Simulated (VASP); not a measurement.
# Na3Ga (P1) in VASP: a series of runs

Na3Ga is run at these levels: PBEsol; tasks: single point.

All numbers are computed with VASP 6.6.1; they aren't measurements. Logs are shortened: lines on timing, memory, paths and dates and some standing lists are left out, and cuts for length are marked.

### 1 The cell of the first run

The typed cell holds 4 atoms: a = 4.832 Å, b = 4.832 Å, c = 4.832 Å, α = 90.00°, β = 90.00°, γ = 90.00°.

### 2 Single point, PBEsol

INCAR reads:

```
SYSTEM = Na3Ga
ALGO = Normal
EDIFF = 1E-6
ENCUT = 500
GGA = PS
GGA_COMPAT = .False.
ISIF = 2
ISMEAR = -1
LASPH = .True.
LCHARG = .False.
LREAL = .False.
LWAVE = .False.
NBANDS = 25
NELM = 120
PREC = Accurate
SIGMA = 0.15
```

KPOINTS reads:

```
k-points
0
Gamma
  3 3 3
  0 0 0
```

POSCAR reads:

```
Na3Ga
1.0
    4.8319300000      0.0000000000      0.0000000000
    0.0000000000      4.8319300000      0.0000000000
    0.0000000000      0.0000000000      4.8319300000
Na Ga
3 1
Direct
    0.4871800000      0.9921300000      0.5029400000
    0.0155800000      0.4979400000      0.5122100000
    0.5085100000      0.5095300000      0.0144600000
    0.9848421734      0.0022800000      0.0076100000
```

Potentials or basis: VASP PAW PBE potentials, release 64 (Na_pv, Ga_d).

Run with:

```sh
$ cat potpaw_PBE.64/Na_pv/POTCAR potpaw_PBE.64/Ga_d/POTCAR > POTCAR
$ mpirun -np 1 vasp_std > vasp.out
```

OUTCAR:

```text
SYSTEM = Na3Ga
   EDIFF = 1E-6
   ENCUT = 500
   GGA = PS
   ISIF = 2
   ISMEAR = -1
   LASPH = .True.
   LREAL = .False.
   NELM = 120
   PREC = Accurate

 ion  position               nearest neighbor table
   1  0.487  0.992  0.503-
   2  0.016  0.498  0.512-
   3  0.509  0.510  0.014-
   4  0.985  0.002  0.008-

  LATTYP: Found a simple cubic cell.
 ALAT       =     4.8319300000

  Lattice vectors:

 A1 = (   4.8319300000,   0.0000000000,   0.0000000000)
 A2 = (   0.0000000000,   4.8319300000,   0.0000000000)
 A3 = (   0.0000000000,   0.0000000000,   4.8319300000)

Analysis of symmetry for initial positions (statically):
=====================================================================
 Subroutine PRICEL returns:
 Original cell was already a primitive cell.

 Routine SETGRP: Setting up the symmetry group for a
 simple cubic supercell.

 Subroutine GETGRP returns: Found  1 space group operations
 (whereof  1 operations were pure point group operations)
 out of a pool of 48 trial point group operations.

The static configuration has the point symmetry C_1 .

Analysis of symmetry for dynamics (positions and initial velocities):
=====================================================================
 Subroutine PRICEL returns:
 Original cell was already a primitive cell.

 Routine SETGRP: Setting up the symmetry group for a
 simple cubic supercell.

 Subroutine GETGRP returns: Found  1 space group operations
 (whereof  1 operations were pure point group operations)
 out of a pool of 48 trial point group operations.

The dynamic configuration has the point symmetry C_1 .

 Subroutine INISYM returns: Found  1 space group operations
 (whereof  1 operations are pure point group operations),
 and found     1 'primitive' translations

----------------------------------------------------------------------------------------

                                     Primitive cell

  volume of cell :     112.8137

  direct lattice vectors                    reciprocal lattice vectors
     4.831930000  0.000000000  0.000000000     0.206956641  0.000000000  0.000000000
     0.000000000  4.831930000  0.000000000     0.000000000  0.206956641  0.000000000
     0.000000000  0.000000000  4.831930000     0.000000000  0.000000000  0.206956641

  length of vectors
     4.831930000  4.831930000  4.831930000     0.206956641  0.206956641  0.206956641

  position of ions in fractional coordinates (direct lattice)
     0.487180000  0.992130000  0.502940000
     0.015580000  0.497940000  0.512210000
     0.508510000  0.509530000  0.014460000
     0.984842173  0.002280000  0.007610000

  ion indices of the primitive-cell ions
   primitive index   ion index
                 1           1
                 2           2
                 3           3
                 4           4

----------------------------------------------------------------------------------------

 KPOINTS: k-points

Automatic generation of k-mesh.
 Grid dimensions read from file:
 generate k-points for:    3    3    3

 Generating k-lattice:

  Cartesian coordinates                     Fractional coordinates (reciprocal lattice)
     0.068985547  0.000000000  0.000000000     0.333333333  0.000000000  0.000000000
     0.000000000  0.068985547  0.000000000     0.000000000  0.333333333  0.000000000
     0.000000000  0.000000000  0.068985547     0.000000000  0.000000000  0.333333333

  Length of vectors
     0.068985547  0.068985547  0.068985547

  Shift w.r.t. Gamma in fractional coordinates (k-lattice)
     0.000000000  0.000000000  0.000000000

 Subroutine IBZKPT returns following result:
 ===========================================

 Found     14 irreducible k-points:

 Following reciprocal coordinates:
            Coordinates               Weight
  0.000000  0.000000  0.000000      1.000000
  0.333333  0.000000  0.000000      2.000000
  0.000000  0.333333  0.000000      2.000000
  0.000000  0.000000  0.333333      2.000000
  0.333333  0.333333  0.000000      2.000000
  0.000000  0.333333  0.333333      2.000000
  0.333333  0.000000  0.333333      2.000000
 -0.333333  0.333333  0.000000      2.000000
 -0.333333  0.000000  0.333333      2.000000
  0.000000 -0.333333  0.333333      2.000000
  0.333333  0.333333  0.333333      2.000000
 -0.333333  0.333333  0.333333      2.000000
 -0.333333 -0.333333  0.333333      2.000000
  0.333333 -0.333333  0.333333      2.000000
   k-points           NKPTS =     14   k-points in BZ     NKDIM =     14   number of bands    NBANDS=     25
   number of dos      NEDOS =    301   number of ions     NIONS =      4
   total plane-waves  NPLWV =  46656
   dimension x,y,z NGX =    36 NGY =   36 NGZ =   36
   dimension x,y,z NGXF=    72 NGYF=   72 NGZF=   72
   ions per type =               3   1
   NGX,Y,Z   is equivalent  to a cutoff of  12.39, 12.39, 12.39 a.u.
   NGXF,Y,Z  is equivalent  to a cutoff of  24.77, 24.77, 24.77 a.u.
 SYSTEM =  Na3Ga
   PREC   = accura    normal or accurate (medium, high low for compatibility)
   ISTART =      0    job   : 0-new  1-cont  2-samecut
   ICHARG =      2    charge: 1-file 2-atom 10-const
   ISPIN  =      1    spin polarized calculation?
   LNONCOLLINEAR =      F non collinear calculations
   LSORBIT =      F    spin-orbit coupling
   LASPH  =      T    aspherical Exc in radial PAW
   ENCUT  =  500.0 eV  36.75 Ry    6.06 a.u.   8.81  8.81  8.81*2*pi/ulx,y,z
   NELM   =    120;   NELMIN=  2; NELMDL= -5     # of ELM steps
   EDIFF  = 0.1E-05   stopping-criterion for ELM
   LREAL  =      F    real-space projection
   EDIFFG = 0.1E-04   stopping-criterion for IOM
   NSW    =      0    number of steps for IOM
   IBRION =     -1    ionic relax: 0-MD 1-quasi-New 2-CG
   NFREE  =      0    steps in history (QN), initial steepest desc. (CG)
   ISIF   =      2    stress and relaxation
   ISYM   =      2    0-nonsym 1-usesym 2-fastsym
   POTIM  = 0.5000    time-step for ionic-motion
   TEBEG  =    0.0;   TEEND  =   0.0 temperature during run
   PSTRESS=    0.0 pullay stress
   NELECT =      34.0000    total number of electrons
   NUPDOWN=      -1.0000    fix difference up-down
   EMIN   =  10.00;   EMAX   =-10.00  energy-range for DOS
   EFERMI =   0.00;   METHOD = LEGACY
   ISMEAR =    -1;   SIGMA  =   0.15  broadening in eV -4-tet -1-fermi 0-gaus
   EFERMI_NEDOS =   21; number of points for ismear=-14 and -15
   IALGO  =     38    algorithm
   IMIX   =      4    mixing-type and parameters
     AMIX     =   0.40;   BMIX     =  1.00
     AMIX_MAG =   1.60;   BMIX_MAG =  1.00
  volume/ion in A,a.u.               =      28.20       190.33
  Fermi-wavevector in a.u.,A,eV,Ry     =   1.097608  2.074178 16.391521  1.204743
  Thomas-Fermi vector in A             =   2.233971
   LORBIT       =      0    0 simple, 1 ext, 2 COOP (PROOUT), +10 PAW based schemes
   GGA     = PS    functional components
   LHFCALC =     F    Hartree Fock is set to
   AEXX    =    0.0000 exact exchange contribution
   IVDW    =     0    specifies the selected vdW correction
   LEPSILON=     F    determine dielectric tensor
   LRPA    =     F    only Hartree local field effects (RPA)
 non-spin polarized calculation
  energy-cutoff  :      500.00
  volume of cell :      112.81
 maximum number of plane-waves:      2897
   NGX = 17   NGY = 17   NGZ = 17

 number of electron      33.9999991 magnetization

 Free energy of the ion-electron system (eV)
  ---------------------------------------------------
  ext. energy  EPLUGINS =         0.00000000
  ---------------------------------------------------
  free energy    TOTEN  =        -7.67020880 eV

  energy without entropy =       -7.62621365  energy(sigma->0) =       -7.64821123

 E-fermi :   1.1807     XC(G=0):  -7.7483

 val. band max:        1.0354434188   @ k =   0.0000   0.0000   0.0000
 cond. band min:       2.0204543920   @ k =   0.0000   0.0000   0.0000
 fundamental gap:      0.9850109732
 Fermi energy:         1.1807424012

 k-point     1 :       0.0000    0.0000    0.0000
  band No.  band energies     occupation
      1     -23.2069      2.00000
      2     -23.2056      2.00000
      3     -23.2001      2.00000
      4     -23.1252      2.00000
      5     -23.1248      2.00000
      6     -23.1232      2.00000
[... 17 lines left out ...]
     24       7.6617      0.00000
     25       8.1040      0.00000

 k-point     2 :       0.3333    0.0000    0.0000
  band No.  band energies     occupation
      1     -23.2023      2.00000
      2     -23.1981      2.00000
      3     -23.1950      2.00000
      4     -23.1315      2.00000
      5     -23.1292      2.00000
      6     -23.1284      2.00000
[... 17 lines left out ...]
     24       7.8066      0.00000
     25       8.2643      0.00000

 k-point     3 :       0.0000    0.3333    0.0000
  band No.  band energies     occupation
      1     -23.2063      2.00000
      2     -23.1963      2.00000
      3     -23.1923      2.00000
      4     -23.1357      2.00000
      5     -23.1289      2.00000
      6     -23.1252      2.00000
[... 17 lines left out ...]
     24       7.8068      0.00000
     25       8.2549      0.00000

 k-point     4 :       0.0000    0.0000    0.3333
  band No.  band energies     occupation
      1     -23.2038      2.00000
      2     -23.2014      2.00000
      3     -23.1900      2.00000
      4     -23.1333      2.00000
      5     -23.1273      2.00000
      6     -23.1247      2.00000
[... 17 lines left out ...]
     24       7.8075      0.00000
     25       8.2475      0.00000
[... 197 lines left out ...]
 k-point    12 :      -0.3333    0.3333    0.3333
  band No.  band energies     occupation
      1     -23.2333      2.00000
      2     -23.1762      2.00000
      3     -23.1702      2.00000
      4     -23.1515      2.00000
      5     -23.1480      2.00000
      6     -23.1454      2.00000
[... 17 lines left out ...]
     24       8.8047      0.00000
     25       8.8858      0.00000

 k-point    13 :      -0.3333   -0.3333    0.3333
  band No.  band energies     occupation
      1     -23.2334      2.00000
      2     -23.1757      2.00000
      3     -23.1705      2.00000
      4     -23.1514      2.00000
      5     -23.1475      2.00000
      6     -23.1461      2.00000
[... 17 lines left out ...]
     24       8.8287      0.00000
     25       8.8657      0.00000

 k-point    14 :       0.3333   -0.3333    0.3333
  band No.  band energies     occupation
      1     -23.2335      2.00000
      2     -23.1754      2.00000
      3     -23.1706      2.00000
      4     -23.1513      2.00000
      5     -23.1478      2.00000
      6     -23.1459      2.00000
[... 17 lines left out ...]
     24       8.8226      0.00000
     25       8.8688      0.00000

------------------------ aborting loop because EDIFF is reached ----------------------------------------

  FORCE on cell =-STRESS in cart. coord.  units (eV):
  Direction    XX          YY          ZZ          XY          YZ          ZX
  --------------------------------------------------------------------------------------
  -------------------------------------------------------------------------------------
  Total       -0.7582323     -0.7116883     -0.7655681      0.0206916      0.0074035     -0.0153301
  in kB      -10.7683950    -10.1073779    -10.8725775      0.2938611      0.1051449     -0.2177172
  external PRESSURE =     -10.5827835 kB  Pullay stress =       0.0000000 kB

 VOLUME and BASIS-vectors are now :
 -----------------------------------------------------------------------------
  energy-cutoff  :      500.00
  volume of cell :      112.81
      direct lattice vectors                 reciprocal lattice vectors
     4.831930000  0.000000000  0.000000000     0.206956641  0.000000000  0.000000000
     0.000000000  4.831930000  0.000000000     0.000000000  0.206956641  0.000000000
     0.000000000  0.000000000  4.831930000     0.000000000  0.000000000  0.206956641

 POSITION                                       TOTAL-FORCE (eV/Angst)
 -----------------------------------------------------------------------------------
      2.35402      4.79390      2.43017         0.081867      0.094086      0.044032
      0.07528      2.40601      2.47496        -0.155651     -0.021860      0.005628
      2.45708      2.46201      0.06987        -0.005007     -0.068691     -0.055693
      4.75869      0.01102      0.03677         0.078791     -0.003535      0.006033
 -----------------------------------------------------------------------------------
    total drift:                                0.001318     -0.002323      0.000405

  FREE ENERGIE OF THE ION-ELECTRON SYSTEM (eV)
  ---------------------------------------------------
  free  energy   TOTEN  =        -7.6702087986 eV

  energy  without entropy=       -7.6262136543  energy(sigma->0) =       -7.64821123
```

Wall time 16 s (1 thread of AMD EPYC 9R45 (Zen 5), shared host); peak memory 0.18 GiB.

What came out:

```yaml
Free_energy: -7.6702 eV
Pressure: -1.1 GPa
Largest_force: 0.157 eV/Å
Band_gap_on_the_k_mesh: zero (band 17 reaches 2.41 eV, above the bottom of band 18 at 0.72 eV)
```

Forces on the atoms (eV/Å):
```
Na   0.082  0.094  0.044
Na  -0.156 -0.022  0.006
Na  -0.005 -0.069 -0.056
Ga   0.079 -0.004  0.006
```

Caveat: the k points lie up to 0.43 Å⁻¹ apart; the PAW data sets were made with another functional, which shifts forces and pressure a little.

### 3 Single point, PBEsol

INCAR reads:

```
  PREC = Accurate
  ENCUT = 500
  EDIFF = 1E-6
  ISMEAR = -1
  SIGMA = 0.15
  LREAL = F
  LASPH = T
  NELM = 120
  ALGO = Normal
  ISIF = 2
  LWAVE = F
  LCHARG = F
  GGA = PS
  NBANDS = 25
  GGA_COMPAT = F
```

KPOINTS reads:

```
Automatic mesh
0
Gamma
  3 3 3
```

Edit POSCAR of step 2 so:

```diff
@@ -11,2 +11,2 @@
     0.5085100000      0.5095300000      0.0144600000
-    0.9848421734      0.0022800000      0.0076100000
+    0.9889813062      0.0022800000      0.0076100000
```

Potentials or basis: VASP PAW PBE potentials, release 64 (Na_pv, Ga_d).

Run with:

```sh
$ cat potpaw_PBE.64/Na_pv/POTCAR potpaw_PBE.64/Ga_d/POTCAR > POTCAR
$ mpirun -np 1 vasp_std > vasp.out
```

It took 16 s on 1 thread of AMD EPYC 9R45 (Zen 5), shared host; peak memory 0.18 GiB.

Results (log left out):

```yaml
Free_energy: -7.6716 eV
Pressure: -1.1 GPa
Largest_force: 0.153 eV/Å
Band_gap_on_the_k_mesh: zero (band 17 reaches 2.41 eV, above the bottom of band 18 at 0.72 eV)
```

Forces in eV/Å, atoms in the order of the input:
```
Na   0.090  0.094  0.044
Na  -0.151 -0.022  0.006
Na   0.003 -0.068 -0.056
Ga   0.058 -0.004  0.006
```

Levels at points of the mesh, in eV from the Fermi level:
| k point | band 14 | band 15 | band 16 | band 17 | band 18 | band 19 | band 20 | band 21 |
| --- | --- | --- | --- | --- | --- | --- | --- | --- |
| (0.00, 0.00, 0.00) | -14.60 | -6.11 | -0.14 | 0.84 | 0.84 | 0.84 | 3.22 | 3.22 |

Caveat: the k points lie up to 0.43 Å⁻¹ apart; the PAW data sets were made with another functional, which shifts forces and pressure a little.
